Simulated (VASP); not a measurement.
# BP: structure and properties in VASP, part 3 of 4

Aim: relax BP, then compute properties on the relaxed cell. The start is a cell from a database of measured crystal structures.

VASP 6.6.1; r2SCAN; plane waves and PAW (B, P).

So far, gap on the k-mesh (eV): step 2 (full relaxation (r2SCAN)) 1.44; step 5 (total and projected DOS (r2SCAN)) 1.47.

## (6) Zone-centre phonons (r2SCAN)

Zone-centre modes test whether the atoms sit at a minimum within this cell. IBRION = 6 takes the force constants from differences of forces between displaced cells, so the forces must be tight.

Contents of INCAR:

```
SYSTEM = BP
PREC = Accurate
ENCUT = 420
EDIFF = 1E-08
NELM = 100
ISMEAR = 0
SIGMA = 0.05
LREAL = .FALSE.
ALGO = Normal
METAGGA = R2SCAN
LASPH = .TRUE.
NBANDS = 10
LORBIT = 11
LWAVE = .FALSE.
LCHARG = .FALSE.
KPAR = 2
IBRION = 6
NFREE = 2
POTIM = 0.015
ISIF = 2
NSW = 1
```

Contents of POSCAR:

```
BP
1.0
    0.0000000000      2.2664321597      2.2664321597
    2.2664321597      0.0000000000      2.2664321597
    2.2664321597      2.2664321597      0.0000000000
B P
1 1
Direct
    0.0000000000      0.0000000000      0.0000000000
    0.2500000000      0.2500000000      0.2500000000
```

Contents of KPOINTS:

```
Automatic mesh
0
Gamma
7 7 7
0 0 0
```

Potentials, in the order of the species: B and P (PBE family, release 64).

Command:

```console
$ mpirun -np 2 vasp_std
```

Output:

```text
[... set-up lines as in an earlier step ...]
 entering main loop
       N       E                     dE             d eps       ncg     rms          rms(c)
DAV:   1     0.267187912807E+01    0.26719E+01   -0.37043E+03   400   0.636E+02
[... 2 cycles as in an earlier step ...]
DAV:   4    -0.191740476004E+02   -0.19571E-02   -0.19566E-02   508   0.104E+00
DAV:   5    -0.191740553998E+02   -0.77995E-05   -0.77995E-05   454   0.599E-02    0.796E+00
DAV:   6    -0.173554125520E+02    0.18186E+01   -0.10877E+00   496   0.580E+00    0.481E+00
[... 2 cycles as in an earlier step ...]
DAV:   9    -0.173043562367E+02   -0.30153E-03   -0.62493E-04   472   0.200E-01    0.717E-02
DAV:  10    -0.173044283898E+02   -0.72153E-04   -0.76408E-05   478   0.730E-02    0.221E-02
DAV:  11    -0.173044288362E+02   -0.44639E-06   -0.40886E-06   534   0.148E-02    0.152E-02
DAV:  12    -0.173044298134E+02   -0.97718E-06   -0.32587E-07   462   0.422E-03    0.149E-03
DAV:  13    -0.173044298417E+02   -0.28269E-07   -0.73884E-08   488   0.137E-03    0.129E-03
DAV:  14    -0.173044298210E+02    0.20695E-07   -0.31105E-09   228   0.386E-04    0.129E-04
DAV:  15    -0.173044298063E+02    0.14719E-07   -0.23469E-10   216   0.118E-04    0.182E-04
DAV:  16    -0.173044298118E+02   -0.55852E-08   -0.29615E-11   210   0.431E-05
   1 F= -.17304430E+02 E0= -.17304430E+02  d E =-.106448E-16
 Found     2 degrees of freedom:
 Finite differences POTIM= 0.01500 DOF=   2
 bond charge predicted
       N       E                     dE             d eps       ncg     rms          rms(c)
DAV:   1    -0.173020447941E+02    0.23850E-02   -0.18823E-01  1286   0.312E+00    0.143E-01
DAV:   2    -0.173022368969E+02   -0.19210E-03   -0.23621E-03  1618   0.381E-01    0.545E-02
DAV:   3    -0.173021942135E+02    0.42683E-04   -0.12201E-04  1516   0.744E-02    0.170E-02
DAV:   4    -0.173021968281E+02   -0.26147E-05   -0.18424E-05  1558   0.329E-02    0.515E-03
DAV:   5    -0.173021976707E+02   -0.84260E-06   -0.13877E-06  1400   0.997E-03    0.197E-03
DAV:   6    -0.173021976429E+02    0.27854E-07   -0.49958E-08  1482   0.154E-03    0.895E-04
DAV:   7    -0.173021976335E+02    0.94151E-08   -0.48668E-09   740   0.582E-04
   2 F= -.17302198E+02 E0= -.17302198E+02  d E =-.124982E-16
[...]
3 F= -.17302198E+02 E0= -.17302198E+02  d E =-.124906E-16
[...]
4 F= -.17302198E+02 E0= -.17302198E+02  d E =-.124882E-16
 Finite differences progress:
  Degree of freedom:   2/  2
  Displacement:        1/  2
  Total:               3/  4
 bond charge predicted
       N       E                     dE             d eps       ncg     rms          rms(c)
DAV:   1    -0.172994043577E+02    0.27932E-02   -0.30162E-01  1280   0.314E+00    0.228E-01
DAV:   2    -0.173019612642E+02   -0.25569E-02   -0.13229E-02  1474   0.874E-01    0.129E-01
DAV:   3    -0.173021733827E+02   -0.21212E-03   -0.21905E-04  1536   0.129E-01    0.331E-02
DAV:   4    -0.173021974398E+02   -0.24057E-04   -0.32677E-05  1462   0.479E-02    0.688E-03
DAV:   5    -0.173021974954E+02   -0.55661E-07   -0.21703E-06  1536   0.107E-02    0.263E-03
DAV:   6    -0.173021974980E+02   -0.25286E-08   -0.40622E-07  1642   0.452E-03    0.869E-04
DAV:   7    -0.173021975168E+02   -0.18859E-07   -0.38855E-08  1392   0.157E-03    0.620E-04
DAV:   8    -0.173021975159E+02    0.93632E-09   -0.77915E-10   708   0.231E-04
   5 F= -.17302198E+02 E0= -.17302198E+02  d E =-.125143E-16
 Finite differences progress:
  Degree of freedom:   2/  2
  Displacement:        2/  2
  Total:               4/  4
```

The job ended after 40 s (2 MPI ranks of Intel Xeon Platinum 8375C at 2.90GHz (Ice Lake), shared host; peak memory 0.27 GiB; 77 s of CPU time).

OUTCAR, selected parts (step 6):

```text
   NELECT =       8.0000    total number of electrons

 E-fermi :   7.8275

 k-point     1 :       0.0000    0.0000    0.0000
  band No.  band energies     occupation
      1      -8.8599      2.00000
      2       7.3082      2.00000
      3       7.4332      2.00000
      4       7.5559      2.00000
      5      10.9940      0.00000
      6      11.0745      0.00000
      7      11.1580      0.00000
      8      15.4966      0.00000
      9      19.8601      0.00000
    ...

  Total        0.0017268      0.0055038      0.0055038      0.0000000      0.1027104      0.0000000
  in kB        0.1188225      0.3787186      0.3787186      0.0000000      7.0675196      0.0000000
  external PRESSURE =       0.2920866 kB  Pullay stress =       0.0000000 kB

 POSITION                                       TOTAL-FORCE (eV/Angst)
 -----------------------------------------------------------------------------------
      0.00000      0.00000      0.00000        -0.297586      0.000000      0.000000
      1.11822      1.13322      1.13322         0.297586      0.000000      0.000000
 -----------------------------------------------------------------------------------
    total drift:                                0.000032      0.000000      0.000000

  FREE ENERGIE OF THE ION-ELECTRON SYSTEM (eV)
  ---------------------------------------------------
  free  energy   TOTEN  =       -17.3021975159 eV

  energy  without entropy=      -17.3021975159  energy(sigma->0) =      -17.30219752

 Eigenvectors and eigenvalues of the dynamical matrix
 ----------------------------------------------------

   1 f  =   24.597776 THz   154.552388 2PiTHz  820.493506 cm-1   101.728184 meV
             X         Y         Z           dx          dy          dz
      0.000000  0.000000  0.000000    -0.860978    0.000000    0.000000
      1.133216  1.133216  1.133216     0.508641    0.000000    0.000000

   2 f  =   24.597776 THz   154.552388 2PiTHz  820.493506 cm-1   101.728184 meV
             X         Y         Z           dx          dy          dz
      0.000000  0.000000  0.000000     0.000000    0.860978    0.000000
      1.133216  1.133216  1.133216     0.000000   -0.508641    0.000000

   3 f  =   24.597776 THz   154.552388 2PiTHz  820.493506 cm-1   101.728184 meV
             X         Y         Z           dx          dy          dz
      0.000000  0.000000  0.000000     0.000000    0.000000    0.860978
      1.133216  1.133216  1.133216     0.000000    0.000000   -0.508641

   4 f/i=    0.000367 THz     0.002306 2PiTHz    0.012242 cm-1     0.001518 meV
             X         Y         Z           dx          dy          dz
      0.000000  0.000000  0.000000    -0.508641    0.000000    0.000000
      1.133216  1.133216  1.133216    -0.860978    0.000000    0.000000

   5 f/i=    0.000367 THz     0.002306 2PiTHz    0.012242 cm-1     0.001518 meV
             X         Y         Z           dx          dy          dz
      0.000000  0.000000  0.000000     0.000000    0.000000   -0.508641
      1.133216  1.133216  1.133216     0.000000    0.000000   -0.860978

   6 f/i=    0.000367 THz     0.002306 2PiTHz    0.012242 cm-1     0.001518 meV
             X         Y         Z           dx          dy          dz
      0.000000  0.000000  0.000000     0.000000   -0.508641    0.000000
      1.133216  1.133216  1.133216     0.000000   -0.860978    0.000000

 ELASTIC MODULI CONTR FROM IONIC RELAXATION (kBar)
 Direction    XX          YY          ZZ          XY          YZ          ZX
 --------------------------------------------------------------------------------
 XX          -0.0000     -0.0000     -0.0000     -0.0000     -0.0000     -0.0000
 YY          -0.0000     -0.0000     -0.0000     -0.0000     -0.0000      0.0000
 ZZ          -0.0000     -0.0000     -0.0000     -0.0000     -0.0000     -0.0000
 XY          -0.0000     -0.0000     -0.0000   -162.7749     -0.0000      0.0000
 YZ          -0.0000     -0.0000     -0.0000     -0.0000   -162.7749      0.0000
 ZX          -0.0000      0.0000     -0.0000      0.0000      0.0000   -162.7749
 --------------------------------------------------------------------------------

[... 8 parts as in an earlier step ...]

[... 9 further parts left out ...]
```

The last energy, forces, stress and levels in OUTCAR belong to the last displaced cell, not to the cell of POSCAR.

Numbers from this step:

```
bands                     : 10
irreducible k-points      : 20
pressure of the cell      : 0.008453 GPa
largest force of the cell : 0 eV/Å
```

Transverse limit, no LO-TO splitting. The modes at Γ (shares of kinetic energy by element, %):

| mode | frequency (cm⁻¹) | symmetry | B % | P % |
| --- | --- | --- | --- | --- |
| 1 | 0.0 | acoustic | 26 | 74 |
| 2 | 0.0 | acoustic | 26 | 74 |
| 3 | 0.0 | acoustic | 26 | 74 |
| 4 | 820.5 | T2 | 74 | 26 |
| 5 | 820.5 | T2 | 74 | 26 |
| 6 | 820.5 | T2 | 74 | 26 |

Displacements in mode 5 (820.5 cm⁻¹), the largest set to 1:
```
B1   0.00  1.00  0.00
P2   0.00 -0.35  0.00
```

The three acoustic modes come out at zero, and all others are real. By the characters of their eigenvectors the optical modes sort into (cm⁻¹) Raman active: T2 820; infrared active: T2 820.

## (7) Volume scan with r2SCAN

An equation of state needs energies on both sides of the minimum, all on one mesh and cutoff.

Changes to INCAR since step 6:

```diff
@@ -3,3 +3,3 @@
 ENCUT = 420
-EDIFF = 1E-08
+EDIFF = 1E-06
 NELM = 100
@@ -16,6 +16,2 @@
 KPAR = 2
-IBRION = 6
-NFREE = 2
-POTIM = 0.015
 ISIF = 2
-NSW = 1
```

Contents of POSCAR:

```
BP
1.0
    0.0000000000      2.2201654600      2.2201654600
    2.2201654600      0.0000000000      2.2201654600
    2.2201654600      2.2201654600      0.0000000000
B P
1 1
Direct
    0.0000000000      0.0000000000      0.0000000000
    0.2500000000      0.2500000000      0.2500000000
```

KPOINTS is that of step 6.

Command:

```console
$ mpirun -np 2 vasp_std
```

Output:

```text
[... set-up lines as in an earlier step ...]
 entering main loop
       N       E                     dE             d eps       ncg     rms          rms(c)
DAV:   1     0.228828069700E-01    0.22883E-01   -0.37007E+03   400   0.634E+02
DAV:   2    -0.188010705884E+02   -0.18824E+02   -0.18247E+02   552   0.103E+02
DAV:   3    -0.192223274031E+02   -0.42126E+00   -0.42036E+00   512   0.141E+01
DAV:   4    -0.192236223013E+02   -0.12949E-02   -0.12948E-02   472   0.860E-01
DAV:   5    -0.192236276293E+02   -0.53281E-05   -0.53280E-05   508   0.509E-02    0.869E+00
DAV:   6    -0.173224126029E+02    0.19012E+01   -0.12318E+00   480   0.637E+00    0.522E+00
DAV:   7    -0.172582598828E+02    0.64153E-01   -0.27422E-01   480   0.299E+00    0.151E+00
DAV:   8    -0.172546620540E+02    0.35978E-02   -0.18647E-02   504   0.106E+00    0.198E-01
DAV:   9    -0.172549519906E+02   -0.28994E-03   -0.82347E-04   458   0.216E-01    0.785E-02
DAV:  10    -0.172550183796E+02   -0.66389E-04   -0.81865E-05   464   0.706E-02    0.210E-02
DAV:  11    -0.172550182411E+02    0.13846E-06   -0.53955E-06   514   0.154E-02
   1 F= -.17255018E+02 E0= -.17255018E+02  d E =-.250712E-19
```

Wall time 5.6 s (2 MPI ranks); peak memory 0.24 GiB; 10 s of CPU time.

From OUTCAR (step 7):

```text
   ENCUT  =  420.0 eV  30.87 Ry    5.56 a.u.   5.25  5.25  5.25*2*pi/ulx,y,z

   NELECT =       8.0000    total number of electrons

 E-fermi :   8.4894

 k-point     1 :       0.0000    0.0000    0.0000
  band No.  band energies     occupation
      1      -8.6893      2.00000
      2       8.1859      2.00000
      3       8.1859      2.00000
      4       8.1859      2.00000
      5      11.9331      0.00000
      6      11.9331      0.00000
      7      11.9331      0.00000
      8      17.2644      0.00000
      9      21.0200      0.00000
    ...

  Total        1.6159121      1.6159121      1.6159121     -0.0000000      0.0000000     -0.0000000
  in kB      118.2884403    118.2884403    118.2884403     -0.0000000      0.0000000     -0.0000000
  external PRESSURE =     118.2884403 kB  Pullay stress =       0.0000000 kB

 POSITION                                       TOTAL-FORCE (eV/Angst)
 -----------------------------------------------------------------------------------
      0.00000      0.00000      0.00000         0.000000      0.000000     -0.000000
      1.11008      1.11008      1.11008        -0.000000     -0.000000      0.000000
 -----------------------------------------------------------------------------------
    total drift:                                0.000000      0.000000      0.000000

  FREE ENERGIE OF THE ION-ELECTRON SYSTEM (eV)
  ---------------------------------------------------
  free  energy   TOTEN  =       -17.2550182411 eV

  energy  without entropy=      -17.2550182411  energy(sigma->0) =      -17.25501824

[... 4 parts as in an earlier step ...]

[... 12 further parts left out ...]
```

The scan keeps the cell's shape and the fractional positions fixed.

A gap read on the k-mesh alone can miss the band edges.

This step gave:

- free energy (TOTEN): -17.26 eV
- Fermi energy: 8.489 eV
- pressure: 11.83 GPa
- conduction bottom at k: 0.4286, 0.4286, 0
- gap on the k-mesh: 1.345 eV
- least direct gap on the k-mesh: 3.747 eV

The pressure here is 11.83 GPa.

## (8) Volume scan with r2SCAN (run 2)

INCAR is that of step 7.

Contents of POSCAR:

```
BP
1.0
    0.0000000000      2.2358009432      2.2358009432
    2.2358009432      0.0000000000      2.2358009432
    2.2358009432      2.2358009432      0.0000000000
B P
1 1
Direct
    0.0000000000      0.0000000000      0.0000000000
    0.2500000000      0.2500000000      0.2500000000
```

KPOINTS is that of step 7.

Command:

```console
$ mpirun -np 2 vasp_std
```

Output:

```text
[... set-up lines as in an earlier step ...]
 entering main loop
       N       E                     dE             d eps       ncg     rms          rms(c)
DAV:   1     0.315609515735E+01    0.31561E+01   -0.36899E+03   408   0.629E+02
DAV:   2    -0.186267750960E+02   -0.21783E+02   -0.20777E+02   570   0.109E+02
DAV:   3    -0.192140984035E+02   -0.58732E+00   -0.58598E+00   488   0.159E+01
DAV:   4    -0.192162164952E+02   -0.21181E-02   -0.21178E-02   480   0.115E+00
DAV:   5    -0.192162251186E+02   -0.86234E-05   -0.86233E-05   482   0.707E-02    0.844E+00
DAV:   6    -0.173447580812E+02    0.18715E+01   -0.11813E+00   480   0.617E+00    0.508E+00
DAV:   7    -0.172861604310E+02    0.58598E-01   -0.25541E-01   478   0.287E+00    0.148E+00
DAV:   8    -0.172827166967E+02    0.34437E-02   -0.18507E-02   506   0.104E+00    0.189E-01
DAV:   9    -0.172830104911E+02   -0.29379E-03   -0.75206E-04   442   0.210E-01    0.764E-02
DAV:  10    -0.172830793268E+02   -0.68836E-04   -0.78837E-05   470   0.709E-02    0.214E-02
DAV:  11    -0.172830794310E+02   -0.10426E-06   -0.50443E-06   508   0.153E-02
   1 F= -.17283079E+02 E0= -.17283079E+02  d E =-.112253E-11
```

The job ended after 5.6 s (2 MPI ranks; peak memory 0.24 GiB; 10 s of CPU time).

Parts of OUTCAR (step 8):

```text
   ENCUT  =  420.0 eV  30.87 Ry    5.56 a.u.   5.28  5.28  5.28*2*pi/ulx,y,z

   NELECT =       8.0000    total number of electrons

 E-fermi :   8.1452

 k-point     1 :       0.0000    0.0000    0.0000
  band No.  band energies     occupation
      1      -8.7484      2.00000
      2       7.9260      2.00000
      3       7.9260      2.00000
      4       7.9260      2.00000
      5      11.6359      0.00000
      6      11.6359      0.00000
      7      11.6359      0.00000
      8      16.6563      0.00000
      9      20.6756      0.00000
    ...

  Total        1.0478471      1.0478471      1.0478471      0.0000000      0.0000000      0.0000000
  in kB       75.1067716     75.1067716     75.1067716      0.0000000      0.0000000      0.0000000
  external PRESSURE =      75.1067716 kB  Pullay stress =       0.0000000 kB

 POSITION                                       TOTAL-FORCE (eV/Angst)
 -----------------------------------------------------------------------------------
      0.00000      0.00000      0.00000         0.000000      0.000000      0.000000
      1.11790      1.11790      1.11790        -0.000000     -0.000000     -0.000000
 -----------------------------------------------------------------------------------
    total drift:                                0.000000      0.000000      0.000000

  FREE ENERGIE OF THE ION-ELECTRON SYSTEM (eV)
  ---------------------------------------------------
  free  energy   TOTEN  =       -17.2830794310 eV

  energy  without entropy=      -17.2830794310  energy(sigma->0) =      -17.28307943

[... 4 parts as in an earlier step ...]

[... 12 further parts left out ...]
```

Numbers from this step:

```yaml
free_energy_toten: -17.28 eV
fermi_energy: 8.145 eV
pressure: 7.511 GPa
gap_on_the_k_mesh: 1.378 eV
least_direct_gap_on_the_k_mesh: 3.710 eV
```

The pressure falls from 11.83 to 7.51 GPa.

The run ends at a pressure of 7.51 GPa.

## (9) Volume scan with r2SCAN (run 3)

INCAR is that of step 8.

Contents of POSCAR:

```
BP
1.0
    0.0000000000      2.2512207473      2.2512207473
    2.2512207473      0.0000000000      2.2512207473
    2.2512207473      2.2512207473      0.0000000000
B P
1 1
Direct
    0.0000000000      0.0000000000      0.0000000000
    0.2500000000      0.2500000000      0.2500000000
```

KPOINTS is that of step 8.

Command:

```console
$ mpirun -np 2 vasp_std
```

Output:

```text
[... set-up lines as in an earlier step ...]
 entering main loop
       N       E                     dE             d eps       ncg     rms          rms(c)
DAV:   1    -0.191429721994E+00   -0.19143E+00   -0.35904E+03   400   0.620E+02
DAV:   2    -0.188023210911E+02   -0.18611E+02   -0.17713E+02   560   0.103E+02
DAV:   3    -0.191980993401E+02   -0.39578E+00   -0.39480E+00   498   0.141E+01
DAV:   4    -0.191994125027E+02   -0.13132E-02   -0.13130E-02   522   0.908E-01
[...]
DAV:   9    -0.172991435726E+02   -0.29997E-03   -0.68646E-04   458   0.205E-01    0.739E-02
DAV:  10    -0.172992143576E+02   -0.70785E-04   -0.77633E-05   484   0.721E-02    0.218E-02
DAV:  11    -0.172992146307E+02   -0.27314E-06   -0.44948E-06   518   0.149E-02
   1 F= -.17299215E+02 E0= -.17299215E+02  d E =-.208621E-14
```

The job ended after 5.6 s (2 MPI ranks; peak memory 0.24 GiB; 10 s of CPU time).

From OUTCAR (step 9):

```text
  Total        0.5105445      0.5105445      0.5105445     -0.0000000     -0.0000000     -0.0000000
  in kB       35.8475853     35.8475853     35.8475853     -0.0000000     -0.0000000     -0.0000000
  external PRESSURE =      35.8475853 kB  Pullay stress =       0.0000000 kB

 POSITION                                       TOTAL-FORCE (eV/Angst)
 -----------------------------------------------------------------------------------
      0.00000      0.00000      0.00000         0.000000      0.000000      0.000000
      1.12561      1.12561      1.12561        -0.000000     -0.000000     -0.000000
 -----------------------------------------------------------------------------------
    total drift:                                0.000000      0.000000      0.000000

  FREE ENERGIE OF THE ION-ELECTRON SYSTEM (eV)
  ---------------------------------------------------
  free  energy   TOTEN  =       -17.2992146307 eV

  energy  without entropy=      -17.2992146307  energy(sigma->0) =      -17.29921463

[... 1 part as in an earlier step ...]

[... 2 further parts left out ...]
[key lines of the parts left out:]
E-fermi :   7.9272
```

The pressure falls from 7.51 to 3.58 GPa.

The run ends at a pressure of 3.58 GPa.

(Continued in part 4 of 4.)

[Lines on the potential files, build, host, timing and source positions are cut from VASP's logs without a mark.]

[Logs are printed without paths, hosts, clocks, repeated set-up lines and the standing remarks that a program may print on its own settings, such as how far it seeks lower states.]

[Hosts, paths, dates, database ids (printed as entryN), source tags and the programs' standing remarks are cut or masked in the printed files.]

[A measured line is paired with the nearest computed mode of its activity, which favours agreement.]

[In band tables of VASP the shares of atoms and orbitals are scaled to a sum of 1 inside the atoms' spheres.]
